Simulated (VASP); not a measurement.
A run of VASP 6.6.1:

INCAR

```
SYSTEM = TlS
  PREC = Accurate
  ENCUT = 450
  EDIFF = 1E-7
  ISMEAR = 0
  SIGMA = 0.02
  LREAL = .FALSE.
  LASPH = .TRUE.
  NELM = 80
  ALGO = Normal
  ISIF = 2
  LWAVE = .FALSE.
  LCHARG = .TRUE.
  GGA = PE
  LELF = .TRUE.
  LVHAR = .TRUE.
  NBANDS = 18
```

KPOINTS

```
Automatic mesh
0
G
  4 4 4
  0 0 0
```

POSCAR

```
TlS
1.0
    3.5956350000      0.0000000000      0.0000000000
    0.0000000000      3.5956350000      0.0000000000
    0.0000000000      0.0000000000      3.5956350000
Tl S
1 1
Direct
    0.5000000000      0.5000000000      0.5000000000
    0.0000000000      0.0000000000      0.0000000000
```

Potentials or basis: VASP PAW PBE potentials, release 64 (Tl_d_GW, S_GW).

The run is started by

```sh
$ cat potpaw_PBE.64/Tl_d_GW/POTCAR potpaw_PBE.64/S_GW/POTCAR > POTCAR
$ mpirun -np 1 vasp_std > vasp.out
```

Hardware: 1 thread of Intel(R) Xeon(R) Platinum 8488C (Sapphire Rapids), on a shared host.

Q: Estimate the wall time of this run.

A: Run time: 10 s on 1 thread of Intel(R) Xeon(R) Platinum 8488C (Sapphire Rapids), with other jobs on the host, peak memory 0.16 GiB. Counts: scf iterations 13, k points 10.
